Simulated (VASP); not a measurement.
# NdSb: magnetic orders

Wanted: the lowest of several collinear orders of NdSb. The start is a cell from a database of measured crystal structures.

Method: PBE, DFT+U (Nd f 6 eV), spin-polarised, from parallel moments; plane waves and PAW (Nd, Sb), in the first sound run; inputs show where later runs differ, in VASP 6.6.1.

## 1. The structure

The structure is cubic, space group Fm-3m (No. 225). The conventional cell has a = 6.338 Å, b = 6.338 Å, c = 6.338 Å, α = 90.00°, β = 90.00°, γ = 90.00°. Nearest to Nd lie 6 Sb at 3.17 Å. Nearest to Sb lie 6 Nd at 3.17 Å. Farther neighbours are not listed.

Structure file:

```xyz
2
Lattice="0.0000 3.1690 3.1690 3.1690 0.0000 3.1690 3.1690 3.1690 0.0000" Properties=species:S:1:pos:R:3 pbc="T T T"
Nd    0.0000    0.0000    0.0000
Sb    3.1690    3.1690    3.1690
```

## 2. Magnetic order, 2 atoms, start order ferro

Each run starts from other signs of the moments at the same geometry and cutoff; gentle mixing helps it keep them. Any wave vector in a name is a fraction of the reciprocal vectors of the first cell as typed.

INCAR reads:

```
SYSTEM = NdSb
PREC = Accurate
ENCUT = 410
EDIFF = 1E-06
NELM = 150
ISMEAR = -1
SIGMA = 0.15
LREAL = .FALSE.
ALGO = Normal
GGA = PE
NBANDS = 17
ISPIN = 2
MAGMOM = 3 0
LDAU = .TRUE.
LDAUTYPE = 2
LDAUL = 3 -1
LDAUU = 6 0
LDAUJ = 0 0
LDAUPRINT = 1
LASPH = .TRUE.
LMAXMIX = 6
AMIX = 0.2
BMIX = 1E-04
AMIX_MAG = 0.8
BMIX_MAG = 1E-04
LORBIT = 11
LWAVE = .FALSE.
LCHARG = .TRUE.
KPAR = 4
```

POSCAR reads:

```
NdSb
1.0
    0.0000000000      3.1690000000      3.1690000000
    3.1690000000      0.0000000000      3.1690000000
    3.1690000000      3.1690000000      0.0000000000
Nd Sb
1 1
Direct
    0.0000000000      0.0000000000      0.0000000000
    0.5000000000      0.5000000000      0.5000000000
```

KPOINTS reads:

```
Automatic mesh
0
Gamma
12 12 12
0 0 0
```

The projector-augmented-wave data sets are Nd and Sb (PBE family, release 64).

The run is started by

```
> mpirun -np 4 vasp_std
```

What it wrote:

```text
[banner, memory and clock lines left out]
running    4 mpi-ranks, on    1 nodes
 distrk:  each k-point on    1 cores,    4 groups
 distr:  one band on    1 cores,    1 groups

 POSCAR found type information on POSCAR NdSb
 POSCAR found :  2 types and       2 ions
 LDA part: xc-table for (Slater+PW92), standard interpolation
 POSCAR, INCAR and KPOINTS ok, starting setup
 FFT: planning ... GRIDC
 FFT: planning ... GRID_SOFT
 FFT: planning ... GRID
 WAVECAR not read
 entering main loop
       N       E                     dE             d eps       ncg     rms          rms(c)
DAV:   1     0.142429498705E+03    0.14243E+03   -0.61569E+03  5338   0.181E+03
DAV:   2     0.949963576776E+01   -0.13293E+03   -0.12384E+03  7681   0.286E+02
DAV:   3    -0.776106203260E+01   -0.17261E+02   -0.16917E+02  8116   0.144E+02
DAV:   4    -0.856622756656E+01   -0.80517E+00   -0.78071E+00  9005   0.229E+01
DAV:   5    -0.862603586649E+01   -0.59808E-01   -0.57776E-01  7388   0.495E+00    0.344E+01
DAV:   6    -0.158995378338E+02   -0.72735E+01   -0.10144E+02  8438   0.975E+01    0.673E+01
DAV:   7    -0.718286476532E+01    0.87167E+01   -0.56106E+01  8672   0.792E+01    0.326E+01
DAV:   8    -0.747607827294E+01   -0.29321E+00   -0.72791E-01  8512   0.653E+00    0.268E+01
DAV:   9    -0.912744163082E+01   -0.16514E+01   -0.27140E+00  8319   0.247E+01    0.169E+01
DAV:  10    -0.105179439247E+02   -0.13905E+01   -0.25008E+00  8663   0.182E+01    0.143E+01
DAV:  11    -0.111491190245E+02   -0.63118E+00   -0.14436E-01  8622   0.763E+00    0.973E+00
DAV:  12    -0.115126174580E+02   -0.36350E+00   -0.66109E-02  8392   0.490E+00    0.674E+00
DAV:  13    -0.115810070153E+02   -0.68390E-01   -0.57018E-02  8235   0.474E+00    0.622E+00
DAV:  14    -0.115848071379E+02   -0.38001E-02   -0.18495E-02  9351   0.274E+00    0.514E+00
DAV:  15    -0.115534463604E+02    0.31361E-01   -0.21620E-02  7858   0.261E+00    0.508E+00
DAV:  16    -0.115027763820E+02    0.50670E-01   -0.73548E-02  7890   0.516E+00    0.441E+00
DAV:  17    -0.115511953586E+02   -0.48419E-01   -0.83048E-02  8300   0.555E+00    0.208E+00
DAV:  18    -0.115585158735E+02   -0.73205E-02   -0.28454E-02  8871   0.254E+00    0.824E-01
DAV:  19    -0.115550319366E+02    0.34839E-02   -0.24368E-02  7441   0.297E+00    0.158E+00
DAV:  20    -0.115593288964E+02   -0.42970E-02   -0.15397E-03  8420   0.751E-01    0.102E+00
DAV:  21    -0.115618483195E+02   -0.25194E-02   -0.40858E-04  8656   0.140E-01    0.692E-01
DAV:  22    -0.115654512785E+02   -0.36030E-02   -0.17277E-03  8105   0.656E-01    0.379E-01
DAV:  23    -0.115678047270E+02   -0.23534E-02   -0.12103E-03  8720   0.400E-01    0.220E-01
DAV:  24    -0.115677481609E+02    0.56566E-04   -0.97919E-05  8365   0.176E-01    0.212E-01
DAV:  25    -0.115678432484E+02   -0.95088E-04   -0.20904E-04  7915   0.247E-01    0.230E-01
DAV:  26    -0.115675372095E+02    0.30604E-03   -0.76963E-04  7730   0.539E-01    0.132E-01
DAV:  27    -0.115677177047E+02   -0.18050E-03   -0.26943E-04  9497   0.221E-01    0.731E-02
DAV:  28    -0.115676572295E+02    0.60475E-04   -0.32976E-04  7788   0.345E-01    0.649E-02
DAV:  29    -0.115676629834E+02   -0.57539E-05   -0.39638E-05  9478   0.686E-02    0.112E-02
DAV:  30    -0.115676630674E+02   -0.83948E-07   -0.15622E-05  7643   0.606E-02    0.154E-02
DAV:  31    -0.115676641361E+02   -0.10688E-05   -0.14141E-06  6282   0.248E-02    0.235E-02
DAV:  32    -0.115676646951E+02   -0.55902E-06   -0.76330E-07  3962   0.117E-02
   1 F= -.11567665E+02 E0= -.11538584E+02  d E =-.581605E-01  mag=     3.0392
```

Elapsed: 95 s, on 4 MPI ranks of AMD EPYC 7R43, shared host; peak memory 0.93 GiB; 6.3 min of CPU time.

The logs omit lines about the potential files and the build; timing stands in the text.

Parts of OUTCAR (step 2):

```text
ion  position               nearest neighbor table
   1  0.000  0.000  0.000-   2 3.17   2 3.17   2 3.17   2 3.17   2 3.17   2 3.17
   2  0.500  0.500  0.500-   1 3.17   1 3.17   1 3.17   1 3.17   1 3.17   1 3.17

  LATTYP: Found a face centered cubic cell.
 ALAT       =     6.3380000000

 Subroutine GETGRP returns: Found 48 space group operations
 (whereof 48 operations were pure point group operations)

The static configuration has the point symmetry O_h .

 Found     72 irreducible k-points:

   k-points           NKPTS =     72   k-points in BZ     NKDIM =     72   number of bands    NBANDS=     17

   dimension x,y,z NGX =    30 NGY =   30 NGZ =   30
   dimension x,y,z NGXF=    60 NGYF=   60 NGZF=   60

   ENCUT  =  410.0 eV  30.13 Ry    5.49 a.u.   7.40  7.40  7.40*2*pi/ulx,y,z

   NELECT =      19.0000    total number of electrons

 k-points in reciprocal lattice and weights: Automatic mesh
   0.00000000  0.00000000  0.00000000       0.001
   0.08333333  0.00000000  0.00000000       0.005
   0.16666667  0.00000000  0.00000000       0.005
   0.25000000  0.00000000  0.00000000       0.005
   0.33333333  0.00000000  0.00000000       0.005
   0.41666667  0.00000000  0.00000000       0.005
   0.50000000  0.00000000  0.00000000       0.002
   0.08333333  0.08333333  0.00000000       0.003
   0.16666667  0.08333333  0.00000000       0.014
[...]
-0.33333333  0.50000000  0.16666667       0.007
  -0.25000000  0.50000000  0.25000000       0.003

atom =   1  type =  1  l = 3

 onsite density matrix

spin component  1

  0.6132  0.0000  0.4706  0.0000 -0.0000  0.0000  0.0000
  0.0000  0.0375 -0.0000  0.0000 -0.0000 -0.0000 -0.0000
  0.4706 -0.0000  0.3702  0.0000 -0.0000  0.0000 -0.0000
  0.0000  0.0000  0.0000  0.9777 -0.0000 -0.0000 -0.0000
 -0.0000 -0.0000 -0.0000 -0.0000  0.3702  0.0000 -0.4706
  0.0000 -0.0000  0.0000 -0.0000  0.0000  0.0056 -0.0000
  0.0000 -0.0000 -0.0000 -0.0000 -0.4706 -0.0000  0.6132

spin component  2

  0.0042 -0.0000  0.0012  0.0000  0.0000 -0.0000 -0.0000
 -0.0000  0.0004  0.0000  0.0000  0.0000  0.0000 -0.0000
  0.0012  0.0000  0.0036  0.0000 -0.0000  0.0000  0.0000
  0.0000  0.0000  0.0000  0.0051  0.0000  0.0000  0.0000
  0.0000  0.0000 -0.0000  0.0000  0.0036 -0.0000 -0.0012
 -0.0000  0.0000  0.0000  0.0000 -0.0000  0.0026 -0.0000
 -0.0000 -0.0000  0.0000  0.0000 -0.0012 -0.0000  0.0042

 occupancies and eigenvectors

  o =  0.0004  v =  0.0000  0.0000  0.0000  0.0000  0.0000  0.0000  0.0000 -0.0000 -1.0000  0.0000 -0.0000  0.0000 -0.0000 -0.0000      0.0000  0.0000  0.0000  0.0000  0.0000  0.0000  0.0000  0.0000  0.0000  0.0000  0.0000  0.0000  0.0000  0.0000
  o =  0.0026  v =  0.0000  0.0000  0.0000  0.0000  0.0000  0.0000  0.0000  0.6124 -0.0000 -0.7906  0.0000 -0.0001  0.0000 -0.0000      0.0000  0.0000  0.0000  0.0000  0.0000  0.0000  0.0000  0.0000  0.0000  0.0000  0.0000  0.0000  0.0000  0.0000
  o =  0.0026  v =  0.0000  0.0000  0.0000  0.0000  0.0000  0.0000  0.0000 -0.0000 -0.0000  0.0001 -0.0000 -0.7906 -0.0000 -0.6124      0.0000  0.0000  0.0000  0.0000  0.0000  0.0000  0.0000  0.0000  0.0000  0.0000  0.0000  0.0000  0.0000  0.0000
  o =  0.0026  v =  0.0000  0.0000  0.0000  0.0000  0.0000  0.0000  0.0000  0.0000  0.0000 -0.0000  0.0000  0.0000 -1.0000  0.0000      0.0000  0.0000  0.0000  0.0000  0.0000  0.0000  0.0000  0.0000  0.0000  0.0000  0.0000  0.0000  0.0000  0.0000
  o =  0.0051  v =  0.0000  0.0000  0.0000  0.0000  0.0000  0.0000  0.0000 -0.0000 -0.0000 -0.0000  1.0000  0.0000  0.0000 -0.0000      0.0000  0.0000  0.0000  0.0000  0.0000  0.0000  0.0000  0.0000  0.0000  0.0000  0.0000  0.0000  0.0000  0.0000
  o =  0.0051  v =  0.0000  0.0000  0.0000  0.0000  0.0000  0.0000  0.0000  0.7906  0.0000  0.6124  0.0000  0.0000 -0.0000 -0.0000      0.0000  0.0000  0.0000  0.0000  0.0000  0.0000  0.0000  0.0000  0.0000  0.0000  0.0000  0.0000  0.0000  0.0000
  o =  0.0051  v =  0.0000  0.0000  0.0000  0.0000  0.0000  0.0000  0.0000 -0.0000 -0.0000  0.0000  0.0000 -0.6124 -0.0000  0.7906      0.0000  0.0000  0.0000  0.0000  0.0000  0.0000  0.0000  0.0000  0.0000  0.0000  0.0000  0.0000  0.0000  0.0000
  o =  0.0056  v = -0.0000  0.0000  0.0000  0.0000  0.7906 -0.0021  0.6124  0.0000  0.0000  0.0000  0.0000  0.0000  0.0000  0.0000      0.0000  0.0000  0.0000  0.0000  0.0000  0.0000  0.0000  0.0000  0.0000  0.0000  0.0000  0.0000  0.0000  0.0000
  o =  0.0056  v =  0.6124 -0.0000 -0.7906  0.0000  0.0000  0.0000  0.0000  0.0000  0.0000  0.0000  0.0000  0.0000  0.0000  0.0000      0.0000  0.0000  0.0000  0.0000  0.0000  0.0000  0.0000  0.0000  0.0000  0.0000  0.0000  0.0000  0.0000  0.0000
  o =  0.0056  v =  0.0000 -0.0000 -0.0000 -0.0000 -0.0016 -1.0000 -0.0013  0.0000  0.0000  0.0000  0.0000  0.0000  0.0000  0.0000      0.0000  0.0000  0.0000  0.0000  0.0000  0.0000  0.0000  0.0000  0.0000  0.0000  0.0000  0.0000  0.0000  0.0000
  o =  0.0375  v =  0.0000  1.0000 -0.0000  0.0000 -0.0000 -0.0000  0.0000  0.0000  0.0000  0.0000  0.0000  0.0000  0.0000  0.0000      0.0000  0.0000  0.0000  0.0000  0.0000  0.0000  0.0000  0.0000  0.0000  0.0000  0.0000  0.0000  0.0000  0.0000
  o =  0.9777  v =  0.0000  0.0000 -0.0000 -1.0000 -0.0010  0.0000  0.0013  0.0000  0.0000  0.0000  0.0000  0.0000  0.0000  0.0000      0.0000  0.0000  0.0000  0.0000  0.0000  0.0000  0.0000  0.0000  0.0000  0.0000  0.0000  0.0000  0.0000  0.0000
  o =  0.9777  v = -0.0000 -0.0000  0.0000  0.0016 -0.6124  0.0000  0.7906  0.0000  0.0000  0.0000  0.0000  0.0000  0.0000  0.0000      0.0000  0.0000  0.0000  0.0000  0.0000  0.0000  0.0000  0.0000  0.0000  0.0000  0.0000  0.0000  0.0000  0.0000
  o =  0.9777  v =  0.7906 -0.0000  0.6124  0.0000 -0.0000  0.0000  0.0000  0.0000  0.0000  0.0000  0.0000  0.0000  0.0000  0.0000      0.0000  0.0000  0.0000  0.0000  0.0000  0.0000  0.0000  0.0000  0.0000  0.0000  0.0000  0.0000  0.0000  0.0000

 average (electrostatic) potential at core
       1 -57.6578       2 -86.0597

 E-fermi :   5.4725

 spin component 1
 k-point     1 :       0.0000    0.0000    0.0000
  band No.  band energies     occupation
    ...
      4     -13.7074      1.00000
      5      -3.8762      1.00000
      6       0.6489      1.00000
      7       0.6490      1.00000
      8       0.6490      1.00000
      9       5.8675      0.06703
     10       6.4623      0.00136
     11       6.4623      0.00136
     12       6.4623      0.00136
     13       6.5178      0.00094
    ...

 k-point     2 :       0.0833    0.0000    0.0000
  band No.  band energies     occupation
    ...
      4     -13.7080      1.00000
      5      -3.8017      1.00000
      6       0.6491      1.00000
      7       0.6539      1.00000
      8       0.6539      1.00000
      9       5.5841      0.32206
     10       5.8057      0.09781
     11       5.8058      0.09780
     12       5.8855      0.05988
     13       6.6454      0.00040
    ...

 k-point     3 :       0.1667    0.0000    0.0000
  band No.  band energies     occupation
    ...
      7       0.6671      1.00000
      8       0.6671      1.00000
      9       4.5419      0.99798
     10       5.0765      0.93337
     11       5.0765      0.93336
     12       5.8852      0.05999
     13       6.7446      0.00021
     14       6.7446      0.00021
     15       6.9805      0.00004
     16       7.1482      0.00001
    ...

 k-point     4 :       0.2500    0.0000    0.0000
  band No.  band energies     occupation
    ...
      7       0.6869      1.00000
      8       0.6869      1.00000
      9       3.5326      1.00000
     10       4.4755      0.99870
     11       4.4755      0.99870
     12       5.9037      0.05342
     13       6.8007      0.00014
     14       6.8007      0.00014
     15       6.9822      0.00004
     16       7.4412      0.00000
    ...

 k-point     5 :       0.3333    0.0000    0.0000
  band No.  band energies     occupation
    ...
      7       0.7089      1.00000
      8       0.7089      1.00000
      9       2.6618      1.00000
     10       4.0298      0.99993
     11       4.0298      0.99993
     12       5.9308      0.04498
     13       6.8233      0.00012
     14       6.8234      0.00012
     15       6.9839      0.00004
     16       7.7883      0.00000
    ...

 k-point     6 :       0.4167    0.0000    0.0000
  band No.  band energies     occupation
    ...
      7       0.7267      1.00000
      8       0.7407      1.00000
      9       2.0213      1.00000
     10       3.7547      0.99999
     11       3.7547      0.99999
     12       5.9540      0.03879
     13       6.8328      0.00012
     14       6.8329      0.00012
     15       6.9851      0.00004
     16       8.2939      0.00000
    ...

  Total        0.5722831      0.5722831      0.5722831     -0.0000000      0.0000000      0.0000000
  in kB       14.4053813     14.4053813     14.4053813     -0.0000000      0.0000000      0.0000000
  external PRESSURE =      14.4053813 kB  Pullay stress =       0.0000000 kB

  energy-cutoff  :      410.00
  volume of cell :       63.65
      direct lattice vectors                 reciprocal lattice vectors
     0.000000000  3.169000000  3.169000000    -0.157778479  0.157778479  0.157778479
     3.169000000  0.000000000  3.169000000     0.157778479 -0.157778479  0.157778479
     3.169000000  3.169000000  0.000000000     0.157778479  0.157778479 -0.157778479

 POSITION                                       TOTAL-FORCE (eV/Angst)
 -----------------------------------------------------------------------------------
      0.00000      0.00000      0.00000         0.000000      0.000000     -0.000000
      3.16900      3.16900      3.16900        -0.000000     -0.000000      0.000000
 -----------------------------------------------------------------------------------
    total drift:                               -0.000000      0.000000      0.000000

  FREE ENERGIE OF THE ION-ELECTRON SYSTEM (eV)
  ---------------------------------------------------
  free  energy   TOTEN  =       -11.5676646951 eV

  energy  without entropy=      -11.5095041456  energy(sigma->0) =      -11.53858442

 total charge
# of ion       s       p       d       f       tot
--------------------------------------------------
    1        1.972   5.361   0.582   3.008  10.923
    2        1.125   1.420   0.013   0.000   2.558
--------------------------------------------------
tot          3.097   6.781   0.595   3.008  13.481

 magnetization (x)
# of ion       s       p       d       f       tot
--------------------------------------------------
    1       -0.015  -0.116   0.053   2.961   2.884
    2       -0.005  -0.044   0.002   0.000  -0.048
--------------------------------------------------
tot         -0.021  -0.160   0.055   2.961   2.836

[... 6 further parts left out ...]
```

The cell holds one magnetic atom, so no antiferromagnetic order fits into it. DFT+U on an f shell has many metastable occupations, and no search among them was made.

Numbers from this step:

```
electronic cycles                                 : 32
electrons                                         : 19
free energy (TOTEN)                               : -11.57 eV
energy at zero smearing                           : -11.54 eV
Fermi energy                                      : 5.473 eV
moment of the cell, from the last line of the log : 3.039 μB
metallic                                          : yes
```

Spin moment in the PAW sphere by atom:

| atom | spin moment in the PAW sphere (μB) |
| --- | --- |
| Nd1 | 2.88 |
| Sb2 | -0.05 |

Spin density in the ac plane of the conventional cell at fractional y = 0.000, with atoms of Nd and Sb within 0.2 Å of it.

Ten even steps from '0' (0.0 e/Å³) to '9' (4.5 e/Å³), each cell a mean:
```
830000000000000016
300000000000000001
000000000000000000
000000000000000000
000000000000000000
000000000000000000
000000000100000000
000000003510000000
000000038951000000
000000016830000000
000000001300000000
000000000000000000
000000000000000000
000000000000000000
000000000000000000
100000000000000000
510000000000000003
951000000000000038
```
Columns run along a (6.3 Å), rows up along c (6.3 Å), edges of the conventional cell, whose origin can differ from the input's. Atoms in or near the plane, at fractional coordinates: Nd at (0.00, 0.00), Nd at (0.50, 0.50), Sb at (0.50, 0.00), Sb at (0.00, 0.50).

Valence density in the ac plane of the conventional cell at fractional y = 0.000, with atoms of Nd and Sb within 0.2 Å of it. It is the smooth field of the valence electrons, not physical close to the nuclei.

Ten even steps from '0' (-0.3 e/Å³) to '9' (4.1 e/Å³), each cell a mean:
```
984111110011111279
852111111111111137
321001111111100112
110000111111000011
111000011110000011
111100011111000111
111110124531101111
011111258963111111
001111389895111110
011111279984111110
111111137852111111
111100112321001111
111000011110000111
110000011111000011
111000111111100011
531101111111110124
963111111011111258
895111110001111389
```
Columns run along a (6.3 Å), rows up along c (6.3 Å), edges of the conventional cell, whose origin can differ from the input's. Atoms in or near the plane, at fractional coordinates: Nd at (0.00, 0.00), Nd at (0.50, 0.50), Sb at (0.50, 0.00), Sb at (0.00, 0.50).

The largest moment at the end is 2.88 μB, and the moments of the cell sum to 3.04 μB.

(Continued in part 2 of 3.)

[Lines on the potential files, build, host, timing and source positions are cut from VASP's logs without a mark.]

[Logs are printed without paths, hosts, clocks, repeated set-up lines and the standing remarks that a program may print on its own settings, such as how far it seeks lower states.]

[Hosts, paths, dates, database ids (printed as entryN), source tags and the programs' standing remarks are cut or masked in the printed files.]

[Runs that stopped without an error message from VASP are left out.]

[In band tables of VASP the shares of atoms and orbitals are scaled to a sum of 1 inside the atoms' spheres.]
